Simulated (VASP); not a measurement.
# Cr2CdS4: input slips in a magnetic run and what they do, part 2 of 2

Some runs on the magnet Cr2CdS4 get a fault in the input on purpose. Which of them show, and how? The starting structure is a measured crystal structure from the Crystallography Open Database. The reference starts from ferromagnetic moments.

VASP 6.6.1.

Results so far: reference 2.92 μB on Cr; a smearing far too wide 0.00 μB on Cr.

**4. Run with a k mesh far too coarse**

Level of this step: PBEsol, spin-polarised from a ferromagnetic start; plane waves and PAW (Cd, Cr_pv, S) (VASP).

A slip made on purpose: a k mesh far too coarse. Against step 2 the input has a 1×1×1 mesh (also changed: NELM, NCORE and KPAR).

The input, INCAR:

```
SYSTEM = Cr2CdS4
PREC = Accurate
ENCUT = 400
EDIFF = 1E-06
NELM = 60
ISMEAR = 0
SIGMA = 0.03
LREAL = .FALSE.
ALGO = Normal
GGA = PS
NBANDS = 81
ISPIN = 2
MAGMOM = 0 0 3 3 3 3 0 0 0 0 0 0 0 0
LMAXMIX = 4
LORBIT = 11
LWAVE = .FALSE.
LCHARG = .FALSE.
NCORE = 8
```

The input, POSCAR:

```
Cr2CdS4
1.0
    0.0000000000      5.1087000000      5.1087000000
    5.1087000000      0.0000000000      5.1087000000
    5.1087000000      5.1087000000      0.0000000000
Cd Cr S
2 4 8
Direct
    0.7500000000      0.7500000000      0.7500000000
    0.5000000000      0.5000000000      0.5000000000
    0.1250000000      0.6250000000      0.1250000000
    0.1250000000      0.1250000000      0.6250000000
    0.6250000000      0.1250000000      0.1250000000
    0.1250000000      0.1250000000      0.1250000000
    0.3607000000      0.3607000000      0.9179000000
    0.8893000000      0.3321000000      0.8893000000
    0.3607000000      0.3607000000      0.3607000000
    0.3321000000      0.8893000000      0.8893000000
    0.3607000000      0.9179000000      0.3607000000
    0.8893000000      0.8893000000      0.3321000000
    0.9179000000      0.3607000000      0.3607000000
    0.8893000000      0.8893000000      0.8893000000
```

The input, KPOINTS:

```
Automatic mesh
0
Gamma
1 1 1
0 0 0
```

PAW data sets: Cd, Cr_pv and S (PBE family, release 64).

The run is started by

```bash
> mpirun -np 8 vasp_std
```

The program printed:

```text
[banner, memory and clock lines left out]
running    8 mpi-ranks, on    1 nodes
[...]
[... a notice as in an earlier step ...]

 [... a notice as in an earlier step ...]

 LDA part: xc-table for (Slater+PW92), standard interpolation
 POSCAR, INCAR and KPOINTS ok, starting setup
[...]
entering main loop
       N       E                     dE             d eps       ncg     rms          rms(c)
DAV:   1     0.105895486901E+04    0.10590E+04   -0.53084E+04   356   0.120E+03
DAV:   2     0.102854837045E+02   -0.10487E+04   -0.99227E+03   342   0.364E+02
DAV:   3    -0.902157321778E+02   -0.10050E+03   -0.97804E+02   416   0.111E+02
DAV:   4    -0.933324357709E+02   -0.31167E+01   -0.30929E+01   384   0.183E+01
[...]
DAV:  15    -0.831079009700E+02   -0.77493E-04   -0.13388E-04   365   0.446E-02    0.454E-02
DAV:  16    -0.831079394598E+02   -0.38490E-04   -0.48340E-05   325   0.216E-02    0.255E-02
DAV:  17    -0.831079401093E+02   -0.64955E-06   -0.46090E-06   341   0.917E-03
   1 F= -.83107940E+02 E0= -.83107940E+02  d E =-.112358E-35  mag=    11.9995
```

Wall time 11 s (8 MPI ranks of AMD EPYC 7R43, shared host); peak memory 0.96 GiB; 81 s of CPU time.

From OUTCAR (step 4):

```text
  Total        0.9601656      0.9601656      0.9601656      0.0000000      0.0000000      0.0000000
  in kB        5.7689335      5.7689335      5.7689335      0.0000000      0.0000000      0.0000000
  external PRESSURE =       5.7689335 kB  Pullay stress =       0.0000000 kB

 POSITION                                       TOTAL-FORCE (eV/Angst)
 -----------------------------------------------------------------------------------
      7.66305      7.66305      7.66305         0.000000     -0.000000      0.000000
      5.10870      5.10870      5.10870        -0.000000     -0.000000      0.000000
      3.83152      1.27717      3.83152        -0.000000     -0.000000      0.000000
      3.83152      3.83152      1.27717         0.000000     -0.000000      0.000000
      1.27717      3.83152      3.83152        -0.000000     -0.000000      0.000000
      1.27717      1.27717      1.27717        -0.000000     -0.000000      0.000000
      6.53198      6.53198      3.68542         0.435271      0.435271     -0.435271
      6.23977      9.08633      6.23977        -0.435271      0.435271     -0.435271
      3.68542      3.68542      3.68542        -0.435271     -0.435271     -0.435271
      9.08633      6.23977      6.23977         0.435271     -0.435271     -0.435271
      6.53198      3.68542      6.53198         0.435271     -0.435271      0.435271
      6.23977      6.23977      9.08633        -0.435271     -0.435271      0.435271
      3.68542      6.53198      6.53198        -0.435271      0.435271      0.435271
      9.08633      9.08633      9.08633         0.435271      0.435271      0.435271
 -----------------------------------------------------------------------------------
    total drift:                                0.000000      0.000000      0.000000

  FREE ENERGIE OF THE ION-ELECTRON SYSTEM (eV)
  ---------------------------------------------------
  free  energy   TOTEN  =       -83.1079401093 eV

  energy  without entropy=      -83.1079401093  energy(sigma->0) =      -83.10794011

 magnetization (x)
# of ion       s       p       d       tot
------------------------------------------
    1        0.046   0.008  -0.009   0.044
    2        0.046   0.008  -0.009   0.044
    3        0.039   0.033   2.919   2.991
    4        0.039   0.033   2.919   2.991
    5        0.039   0.033   2.919   2.991
    6        0.039   0.033   2.919   2.991
    7       -0.010  -0.129   0.000  -0.138
    8       -0.010  -0.129   0.000  -0.138
    9       -0.010  -0.129   0.000  -0.138
   10       -0.010  -0.129   0.000  -0.138
   11       -0.010  -0.129   0.000  -0.138
   12       -0.010  -0.129   0.000  -0.138
   13       -0.010  -0.129   0.000  -0.138
   14       -0.010  -0.129   0.000  -0.138
--------------------------------------------------
tot          0.173  -0.882  11.656  10.946

[... 1 part as in an earlier step ...]

[... 2 further parts left out ...]
[key lines of the parts left out:]
E-fermi :   4.7339
```

A k mesh far too coarse: the moments inside the Cr spheres have a mean size of 2.99 μB, and the cell carries 12.00 μB.

**5. Run with spin polarisation switched off**

A slip made on purpose: spin polarisation switched off. Against step 2 the input has no ISPIN and no MAGMOM (also changed: NELM, NBANDS and LMAXMIX).

The input, INCAR:

```
SYSTEM = Cr2CdS4
PREC = Accurate
ENCUT = 400
EDIFF = 1E-06
NELM = 60
ISMEAR = 0
SIGMA = 0.03
LREAL = .FALSE.
ALGO = Normal
GGA = PS
NBANDS = 74
LORBIT = 11
LWAVE = .FALSE.
LCHARG = .FALSE.
KPAR = 8
```

POSCAR is that of step 4.

The input, KPOINTS:

```
Automatic mesh
0
Gamma
4 4 4
0 0 0
```

The run is started by

```bash
> mpirun -np 8 vasp_std
```

The program printed:

```text
[... set-up lines as in an earlier step ...]
 entering main loop
       N       E                     dE             d eps       ncg     rms          rms(c)
DAV:   1     0.105485808356E+04    0.10549E+04   -0.53618E+04  1336   0.131E+03
DAV:   2     0.184707909556E+02   -0.10364E+04   -0.99027E+03  1262   0.388E+02
DAV:   3    -0.917295250611E+02   -0.11020E+03   -0.10688E+03  1438   0.121E+02
DAV:   4    -0.957726696113E+02   -0.40431E+01   -0.39954E+01  1408   0.218E+01
[...]
DAV:  14    -0.827623101312E+02   -0.26326E-04   -0.11731E-04  1404   0.333E-02    0.438E-02
DAV:  15    -0.827623244030E+02   -0.14272E-04   -0.76585E-05  1222   0.256E-02    0.175E-02
DAV:  16    -0.827623240955E+02    0.30751E-06   -0.83265E-06  1134   0.989E-03
   1 F= -.82762324E+02 E0= -.82749414E+02  d E =-.258198E-01
```

Run time: 38 s. Hardware: 8 MPI ranks; peak memory 2.9 GiB; 4.9 min of CPU time.

Parts of OUTCAR (step 5):

```text
  Total      -14.1094624    -14.1094624    -14.1094624      0.0000000      0.0000000      0.0000000
  in kB      -84.7734491    -84.7734491    -84.7734491      0.0000000      0.0000000      0.0000000
  external PRESSURE =     -84.7734491 kB  Pullay stress =       0.0000000 kB

 POSITION                                       TOTAL-FORCE (eV/Angst)
 -----------------------------------------------------------------------------------
      7.66305      7.66305      7.66305         0.000000      0.000000      0.000000
      5.10870      5.10870      5.10870         0.000000      0.000000      0.000000
      3.83152      1.27717      3.83152         0.000000      0.000000      0.000000
      3.83152      3.83152      1.27717         0.000000      0.000000      0.000000
      1.27717      3.83152      3.83152         0.000000      0.000000      0.000000
      1.27717      1.27717      1.27717         0.000000      0.000000      0.000000
      6.53198      6.53198      3.68542         0.491808      0.491808     -0.491808
      6.23977      9.08633      6.23977        -0.491808      0.491808     -0.491808
      3.68542      3.68542      3.68542        -0.491808     -0.491808     -0.491808
      9.08633      6.23977      6.23977         0.491808     -0.491808     -0.491808
      6.53198      3.68542      6.53198         0.491808     -0.491808      0.491808
      6.23977      6.23977      9.08633        -0.491808     -0.491808      0.491808
      3.68542      6.53198      6.53198        -0.491808      0.491808      0.491808
      9.08633      9.08633      9.08633         0.491808      0.491808      0.491808
 -----------------------------------------------------------------------------------
    total drift:                                0.000000      0.000000      0.000000

  FREE ENERGIE OF THE ION-ELECTRON SYSTEM (eV)
  ---------------------------------------------------
  free  energy   TOTEN  =       -82.7623240955 eV

  energy  without entropy=      -82.7365042602  energy(sigma->0) =      -82.74941418

[... 1 part as in an earlier step ...]

[... 2 further parts left out ...]
[key lines of the parts left out:]
E-fermi :   4.9789
```

Without spin polarisation there are no moments by construction; the energy lies +366.6 meV an atom from the reference.

**6. Run with a list of starting moments that is one short**

A slip made on purpose: a list of starting moments that is one short. Against step 2 the input has MAGMOM = 1 1 1 1 1 1 1 1 1 1 1 1 1 (also changed: NELM).

Changes to INCAR since step 5:

```diff
@@ -10,3 +10,6 @@
 GGA = PS
-NBANDS = 74
+NBANDS = 81
+ISPIN = 2
+MAGMOM = 1 1 1 1 1 1 1 1 1 1 1 1 1
+LMAXMIX = 4
 LORBIT = 11
```

POSCAR is that of step 5.

KPOINTS is that of step 5.

The run is started by

```bash
> mpirun -np 8 vasp_std
```

The program printed:

```text
running    8 mpi-ranks, on    1 nodes
[...]
-----------------------------------------------------------------------------
|                                                                             |
|     EEEEEEE  RRRRRR   RRRRRR   OOOOOOO  RRRRRR      ###     ###     ###     |
|     E        R     R  R     R  O     O  R     R     ###     ###     ###     |
|     E        R     R  R     R  O     O  R     R     ###     ###     ###     |
|     EEEEE    RRRRRR   RRRRRR   O     O  RRRRRR       #       #       #      |
|     E        R   R    R   R    O     O  R   R                               |
|     E        R    R   R    R   O     O  R    R      ###     ###     ###     |
|     EEEEEEE  R     R  R     R  OOOOOOO  R     R     ###     ###     ###     |
|                                                                             |
|     ERROR: You have set 13 value(s) for MAGMOM; however for                 |
|     spin-polarized calculations (ISPIN=2), MAGMOM has to be a list of       |
|     NIONS values. NIONS=14 in your calculation.                             |
|                                                                             |
|       ---->  I REFUSE TO CONTINUE WITH THIS SICK JOB ... BYE!!! <----       |
|                                                                             |
 -----------------------------------------------------------------------------

1
1
1
1
1
1
1
1
```

It took 5.8 s on 8 MPI ranks.

VASP stopped with this message: “ERROR: You have set 13 value(s) for MAGMOM; however for spin-polarized calculations (ISPIN=2), MAGMOM has to be a list of NIONS values. NIONS=14 in your calculation”.

**7. Run with a total moment fixed by a leftover tag**

A slip made on purpose: a total moment fixed by a leftover tag. Against step 2 the input has NUPDOWN = 0 (also changed: NELM).

Changes to INCAR since step 6:

```diff
@@ -12,3 +12,3 @@
 ISPIN = 2
-MAGMOM = 1 1 1 1 1 1 1 1 1 1 1 1 1
+MAGMOM = 0 0 3 3 3 3 0 0 0 0 0 0 0 0
 LMAXMIX = 4
@@ -18 +18,2 @@
 KPAR = 8
+NUPDOWN = 0
```

POSCAR is that of step 6.

KPOINTS is that of step 6.

The run is started by

```bash
> mpirun -np 8 vasp_std
```

The program printed:

```text
[... set-up lines as in an earlier step ...]
 entering main loop
       N       E                     dE             d eps       ncg     rms          rms(c)
DAV:   1     0.107166376894E+04    0.10717E+04   -0.53122E+04  2896   0.120E+03
DAV:   2     0.166089287381E+02   -0.10551E+04   -0.10025E+04  2736   0.362E+02
DAV:   3    -0.868733195567E+02   -0.10348E+03   -0.10021E+03  3184   0.114E+02
DAV:   4    -0.901896964692E+02   -0.33164E+01   -0.32951E+01  3048   0.196E+01
[...]
DAV:  17    -0.833317490671E+02   -0.53799E-05   -0.15678E-05  3125   0.150E-02    0.104E-02
DAV:  18    -0.833317511014E+02   -0.20343E-05   -0.16406E-06  2108   0.603E-03    0.505E-03
DAV:  19    -0.833317513129E+02   -0.21154E-06   -0.51176E-07  1685   0.316E-03
   1 F= -.83331751E+02 E0= -.83327341E+02  d E =-.881979E-02  mag=    -0.0000
```

It took 89 s on 8 MPI ranks; peak memory 3.7 GiB; 12 min of CPU time.

From OUTCAR (step 7):

```text
  Total      -11.9268275    -11.9268275    -11.9268275     -0.0000000      0.0000000     -0.0000000
  in kB      -71.6595911    -71.6595911    -71.6595911     -0.0000000      0.0000000     -0.0000000
  external PRESSURE =     -71.6595911 kB  Pullay stress =       0.0000000 kB

 POSITION                                       TOTAL-FORCE (eV/Angst)
 -----------------------------------------------------------------------------------
      7.66305      7.66305      7.66305         0.000000      0.000000      0.000000
      5.10870      5.10870      5.10870         0.000000      0.000000      0.000000
      3.83152      1.27717      3.83152         0.000000      0.000000      0.000000
      3.83152      3.83152      1.27717         0.000000      0.000000      0.000000
      1.27717      3.83152      3.83152         0.000000      0.000000      0.000000
      1.27717      1.27717      1.27717         0.000000      0.000000      0.000000
      6.53198      6.53198      3.68542         0.408049      0.408049     -0.408049
      6.23977      9.08633      6.23977        -0.408049      0.408049     -0.408049
      3.68542      3.68542      3.68542        -0.408049     -0.408049     -0.408049
      9.08633      6.23977      6.23977         0.408049     -0.408049     -0.408049
      6.53198      3.68542      6.53198         0.408049     -0.408049      0.408049
      6.23977      6.23977      9.08633        -0.408049     -0.408049      0.408049
      3.68542      6.53198      6.53198        -0.408049      0.408049      0.408049
      9.08633      9.08633      9.08633         0.408049      0.408049      0.408049
 -----------------------------------------------------------------------------------
    total drift:                                0.000000      0.000000      0.000000

  FREE ENERGIE OF THE ION-ELECTRON SYSTEM (eV)
  ---------------------------------------------------
  free  energy   TOTEN  =       -83.3317513129 eV

  energy  without entropy=      -83.3229315223  energy(sigma->0) =      -83.32734142

 magnetization (x)
# of ion       s       p       d       tot
------------------------------------------
    1        0.010   0.011   0.006   0.027
    2        0.010   0.011   0.006   0.027
    3        0.007   0.002  -0.094  -0.085
    4        0.007   0.002  -0.094  -0.085
    5        0.007   0.002  -0.094  -0.085
    6        0.007   0.002  -0.094  -0.085
    7        0.002   0.023   0.000   0.025
    8        0.002   0.023   0.000   0.025
    9        0.002   0.023   0.000   0.025
   10        0.002   0.023   0.000   0.025
   11        0.002   0.023   0.000   0.025
   12        0.002   0.023   0.000   0.025
   13        0.002   0.023   0.000   0.025
   14        0.002   0.023   0.000   0.025
--------------------------------------------------
tot          0.062   0.216  -0.363  -0.086

[... 2 parts as in an earlier step ...]

[... 1 further part left out ...]
[key lines of the parts left out:]
E-fermi :   4.8514
```

A total moment fixed by a leftover tag: the moments inside the Cr spheres have a mean size of 0.09 μB, and the cell carries 0.00 μB.

**8. All runs side by side**

```csv
run,ended,mean size of the moment on Cr (μB),cell (μB),gap on the mesh (eV),core minutes
reference,converged,2.92,12.0,0.32,26.4
a smearing far too wide,converged,0.0,0.0,none,12.9
a k mesh far too coarse,converged,2.99,12.0,-,1.44
spin polarisation switched off,converged,0.0,-,none,5.07
a list of starting moments that is one short,stopped by VASP,-,-,-,0.773
a total moment fixed by a leftover tag,converged,0.09,0.0,-,11.9
```

Core minutes are wall time times ranks of the run shown, on a shared host.

**9. Summary of results**

```yaml
mean_size_of_the_moment_on_cr_reference: 2.92 μB
mean_size_of_the_moment_on_cr_a_smearing_far_too_wide: 0.00 μB
mean_size_of_the_moment_on_cr_a_k_mesh_far_too_coarse: 2.99 μB
mean_size_of_the_moment_on_cr_spin_polarisation_switched_off: 0.00 μB
mean_size_of_the_moment_on_cr_a_total_moment_fixed_by_a_leftover_tag: 0.09 μB
run_with_a_list_of_starting_moments_that_is_one_short: stopped by VASP
```

What this shows: VASP stopped by itself in the run with a list of starting moments that is one short. Finished, but with signs in the output that stand out against the reference: a smearing far too wide, with the Cr moment changed from 2.92 to 0.00 μB (signs: a largest site moment of 0.00 μB against 2.92 μB and a large entropy term in the energy); a k mesh far too coarse, with the Cr moment changed from 2.92 to 2.99 μB and the energy by +341 meV an atom (signs: a stress that differs by up to 3.0 GPa); spin polarisation switched off, with the Cr moment changed from 2.92 to 0.00 μB and the energy by +367 meV an atom (signs: no moments, where the reference has up to 2.92 μB, a stress of up to 8.5 GPa and forces of up to 0.85 eV/Å); a total moment fixed by a leftover tag, with the Cr moment changed from 2.92 to 0.09 μB and the energy by +325 meV an atom (signs: a largest site moment of 0.09 μB against 2.92 μB and a stress of up to 7.2 GPa). Further runs on this material are not shown.

[Lines on the potential files, build, host, timing and source positions are cut from VASP's logs without a mark.]

[Logs are printed without paths, hosts, clocks, repeated set-up lines and the standing remarks that a program may print on its own settings, such as how far it seeks lower states.]

[Hosts, paths, dates, database ids (printed as entryN), source tags and the programs' standing remarks are cut or masked in the printed files.]
